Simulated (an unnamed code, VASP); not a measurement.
# Cross-check of Sn23PO48 (P_Sn) between VASP and the unnamed code, part 2 of 2

Aim: how closely do two programs agree when they are given the same cell, functional and k mesh? Of the first pair: The structure shown is the start of the unnamed-code relaxation below; VASP solves that cell, so the two are compared at the walk's first step.

VASP 6.6.1 and the unnamed code.

So far. Step 3 (VASP: single point, PBEsol, start cell, pair 1): The run ends at a pressure of -2.84 GPa, with forces up to 3.9 eV/Å.

**4. Differences**

Known differences besides the potentials themselves: fixed occupations in the unnamed code, narrow Gaussian smearing in VASP; the cutoff is 420 eV in the unnamed code and 520 eV in VASP (PREC = Accurate, projectors in real space); the unnamed code makes its cores anew for this functional, VASP keeps those of its PBE data sets. Total energies have different zeros and are not compared.

Forces on 9 of the 72 atoms, those with the largest forces and the largest differences (eV/Å; atoms numbered as in POSCAR):

```tsv
atom	unnamed code x, y, z	VASP x, y, z
Sn9	-1.963, 1.355, -0.633	-1.975, 1.376, -0.632
O35	2.521, 2.947, -0.419	2.542, 2.966, -0.429
O41	2.250, -2.255, 2.098	2.271, -2.278, 2.108
O45	1.966, -2.006, -2.452	1.973, -2.018, -2.470
O50	0.578, -0.198, -0.515	0.612, -0.234, -0.525
O54	-1.079, 1.051, 2.506	-1.071, 1.043, 2.524
O58	-1.487, 1.901, -2.426	-1.495, 1.906, -2.449
O62	0.997, -0.937, 0.171	1.027, -0.971, 0.176
O68	-2.445, -2.197, 0.982	-2.488, -2.241, 0.995
```

The forces differ by 15 meV/Å r.m.s., which is 1.6 % of the r.m.s. force of 0.907 eV/Å (both taken over all components). The cell carries a charge of +1 e against a uniform background, so its pressure also hangs on how the neutralising background is counted, and in a defect's cell a gap may be the spacing between its levels.

**5. The unnamed code: relaxation, PBEsol**

This run makes the geometry at which the two programs are then compared.

The structure compared here is the end of the unnamed-code relaxation.

This is the run of step 2 again, met here at its other cell.

**6. VASP: single point, PBEsol, relaxed atoms in a fixed cell, pair 2**

The same cell, functional and mesh now go to VASP, with its own data sets.

The input, INCAR:

```
SYSTEM = Sn23PO48
PREC = Accurate
ENCUT = 520
EDIFF = 1E-06
NELM = 120
ISMEAR = 0
SIGMA = 0.01
LREAL = Auto
ALGO = Normal
GGA = PS
NELECT = 614
NBANDS = 360
LORBIT = 11
LWAVE = .FALSE.
LCHARG = .FALSE.
ISIF = 2
ISYM = 0
LASPH = .TRUE.
GGA_COMPAT = .FALSE.
EFERMI = MIDGAP
NCORE = 2
```

The input, POSCAR:

```
Sn23PO48
1.0
    9.5365864200      0.0000000000      0.0000000000
    0.0000000000      9.5378713800      0.0000000000
    0.0000000000      0.0000000000      9.6341387400
Sn O P
23 48 1
Direct
    0.2490073496      0.2490460102      0.1668818469
    0.0002226299      0.0002708146      0.9992930860
    0.2557793457      0.2558242421      0.5016546816
    0.0002168510      0.0002578214      0.3344516449
    0.2558201252      0.2558701930      0.8320959186
    0.0002197405      0.0002643180      0.6668723655
    0.2521355235      0.7483537205      0.1668761072
    0.0002184726      0.5002704405      0.9993881826
    0.2521125202      0.7483592857      0.5034963270
    0.0002210083      0.5002581955      0.3343565484
    0.2521174215      0.7483712816      0.8302581412
    0.0002197405      0.5002643180      0.6668723655
    0.7483039575      0.2521749156      0.1668686238
    0.5002243248      0.0002628757      0.9993874631
    0.7483220594      0.2521573544      0.5034865897
    0.5002151562      0.0002657603      0.3343572679
    0.7483269608      0.2521693504      0.8302484040
    0.5002197405      0.0002643180      0.6668723655
    0.7514321314      0.7514826259      0.1668628841
    0.5002240652      0.5002685381      0.9940185694
    0.7446193558      0.7446584431      0.5016488124
    0.5002154158      0.5002600979      0.3397261616
    0.7446601352      0.7447043940      0.8320900494
    0.1550086026      0.1550713832      0.9979334845
    0.4016421546      0.0947552090      0.1668835873
    0.0947301454      0.4017014477      0.1668801212
    0.3494355693      0.3494600191      0.0000842631
    0.1550003262      0.1550543116      0.3358318950
    0.4055506102      0.0998403206      0.5009002133
    0.0998201093      0.4056184284      0.5009007636
    0.3494272746      0.3494370021      0.3336961821
    0.1597189548      0.1597715780      0.6668918788
    0.4055094716      0.0998278095      0.8328602810
    0.0998062729      0.4055877076      0.8328626485
    0.3654366738      0.3654571642      0.6668176525
    0.1600312147      0.6485434673      0.9972333211
    0.4048761244      0.5955802301      0.1668695807
    0.0980953009      0.9024075622      0.1668735741
    0.3519499683      0.8404483680      0.9972274428
    0.1600424421      0.6485330270      0.3365256218
    0.4132187243      0.5874456513      0.5294582166
    0.0973756062      0.9031095384      0.5011228766
    0.3519626968      0.8404325808      0.3365156183
    0.1494018043      0.6561012638      0.6668812579
    0.4130025026      0.5872315595      0.8043051528
    0.0974040285      0.9031428920      0.8326245197
    0.3444421078      0.8510108651      0.6668718258
    0.6484767842      0.1600960553      0.9972291126
    0.9023441800      0.0981210739      0.1668711568
    0.5955633565      0.4049484060      0.1668751502
    0.8403970389      0.3519956091      0.9972191092
    0.6484895126      0.1600802680      0.3365172882
    0.9030354524      0.0973857440      0.5011202113
    0.5874369784      0.4132970765      0.5294395782
    0.8404082663      0.3519851687      0.3365114099
    0.6559973732      0.1495177709      0.6668729052
    0.9030638748      0.0974190977      0.8326218544
    0.5872207567      0.4130829847      0.8042865144
    0.8510376767      0.3444273722      0.6668634730
    0.6510122064      0.6510916340      0.0000485488
    0.9057093355      0.5988271884      0.1668646097
    0.5987973264      0.9057734270      0.1668611437
    0.8454391548      0.8454743245      0.9979128360
    0.6510039117      0.6510686169      0.3336604678
    0.9006332081      0.5949409285      0.5008820824
    0.5949300094      0.9007008265      0.5008844500
    0.8454308784      0.8454572528      0.3358112465
    0.6350028072      0.6350714718      0.6669270784
    0.9006193716      0.5949102077      0.8328439674
    0.5948888708      0.9006883155      0.8328445177
    0.8407205261      0.8407570580      0.6668528522
    0.5002197405      0.5002643180      0.6668723655
```

The input, KPOINTS:

```
Points of the shifted mesh
1
Reciprocal
 0.2500000000  0.2500000000  0.2500000000 1
```

PAW data sets: Sn_d, O and P (PBE family, release 64).

Command:

```console
$ mpirun -np 8 vasp_std
```

Numbers of over 12 decimals in the logs are rounded to 6 here.

Output:

```text
[banner, memory and clock lines left out]
running    8 mpi-ranks, on    1 nodes
[...]
[... a notice as in an earlier step ...]

 LDA part: xc-table for (Slater+PW92), standard interpolation
 POSCAR, INCAR and KPOINTS ok, starting setup
[...]
entering main loop
       N       E                     dE             d eps       ncg     rms          rms(c)
DAV:   1     0.135958865489E+05    0.13596E+05   -0.22982E+05   720   0.268E+03
DAV:   2     0.289267117835E+04   -0.10703E+05   -0.10281E+05   720   0.847E+02
DAV:   3    -0.126956998305E+03   -0.30196E+04   -0.28314E+04   768   0.344E+02
DAV:   4    -0.529693923320E+03   -0.40274E+03   -0.39424E+03   856   0.133E+02
DAV:   5    -0.547165717362E+03   -0.17472E+02   -0.17285E+02   864   0.281E+01BRMIX: very serious problems
 the old and the new charge density differ
 old charge density:   615.00000 new  614.00001
    0.505E+01
DAV:   6    -0.483239662911E+03    0.63926E+02   -0.23623E+02  1104   0.697E+01    0.192E+01
DAV:   7    -0.484607152931E+03   -0.13675E+01   -0.28567E+01   776   0.936E+00    0.113E+01
DAV:   8    -0.484202783605E+03    0.40437E+00   -0.44125E+00   992   0.628E+00    0.296E+00
DAV:   9    -0.483972431032E+03    0.23035E+00   -0.14215E+00  1016   0.508E+00    0.700E-01
[...]
DAV:  14    -0.483980245337E+03   -0.64434E-05   -0.14964E-04  1048   0.455E-02    0.132E-02
DAV:  15    -0.483980244882E+03    0.45536E-06   -0.14618E-05   904   0.170E-02    0.753E-03
DAV:  16    -0.483980244397E+03    0.48445E-06   -0.50275E-06   648   0.692E-03
   1 F= -.48398024E+03 E0= -.48398024E+03  d E =0.000000E+00
```

From OUTCAR (step 6):

```text
 POSITION                                       TOTAL-FORCE (eV/Angst)
 -----------------------------------------------------------------------------------
      2.37468      2.37537      1.60776         0.006164      0.006710      0.002008
      0.00212      0.00258      9.62733        -0.002217     -0.002053     -0.005089
      2.43926      2.44002      4.83301        -0.003316     -0.002196      0.001048
      0.00207      0.00246      3.22215         0.000723      0.001690      0.007091
      2.43965      2.44046      8.01653        -0.004576     -0.003905     -0.003905
      0.00210      0.00252      6.42474        -0.004167     -0.003454     -0.000953
      2.40451      7.13770      1.60771        -0.006307      0.006508      0.000798
      0.00208      4.77152      9.62824        -0.002670     -0.002317      0.001832
      2.40429      7.13775      4.85075         0.000545     -0.000210      0.000731
      0.00211      4.77140      3.22124        -0.001672      0.000994     -0.000225
      2.40434      7.13787      7.99882         0.001179      0.000316     -0.002574
      0.00210      4.77146      6.42474        -0.004722     -0.004210     -0.000813
      7.13627      2.40521      1.60764         0.006745     -0.006781      0.001190
      4.77043      0.00251      9.62824        -0.003044     -0.001408      0.001037
[...]
-----------------------------------------------------------------------------------
    total drift:                               -0.018167      0.004060      0.001460

  FREE ENERGIE OF THE ION-ELECTRON SYSTEM (eV)
  ---------------------------------------------------
  free  energy   TOTEN  =      -483.9802443974 eV

  energy  without entropy=     -483.9802443974  energy(sigma->0) =     -483.98024440
```

The run ends at a pressure of -5.18 GPa, with forces up to 0.061 eV/Å.

**7. Differences**

The two programs side by side:

```tsv
quantity	unnamed code	VASP	difference
gap on the k mesh (eV)	1.891	1.895	-0.004
```

The largest component of a force difference here is 28 meV/Å. A gap on the mesh is an upper bound, since the band edges may lie between its points. The cell carries a charge of +1 e against a uniform background, so its pressure also hangs on how the neutralising background is counted, and in a defect's cell a gap may be the spacing between its levels.

**8. Results**

```json
{
 "r.m.s. force difference (single point, PBEsol, start cell, pair 1)": "1.6 % of the r.m.s. force",
 "difference in gap on the k mesh (single point, PBEsol, relaxed atoms in a fixed cell, pair 2)": "-0.0041 eV",
 "r.m.s. force difference (single point, PBEsol, relaxed atoms in a fixed cell, pair 2)": "10 meV/Å"
}
```

What this shows: The r.m.s. force difference is 10 meV/Å (single point, PBEsol, relaxed atoms in a fixed cell, pair 2), within the 12 meV/Å picked in this series as the mark of a large difference. How closely two codes agree says nothing of how well the functional describes the real material.

[Lines on the potential files, build, host, timing and source positions are cut from VASP's logs without a mark.]

[Logs are printed without paths, hosts, clocks, repeated set-up lines and the standing remarks that a program may print on its own settings, such as how far it seeks lower states.]

[Hosts, paths, dates, database ids (printed as entryN), source tags and the programs' standing remarks are cut or masked in the printed files.]

[VASP runs that did not converge can be left out without a line of their own.]
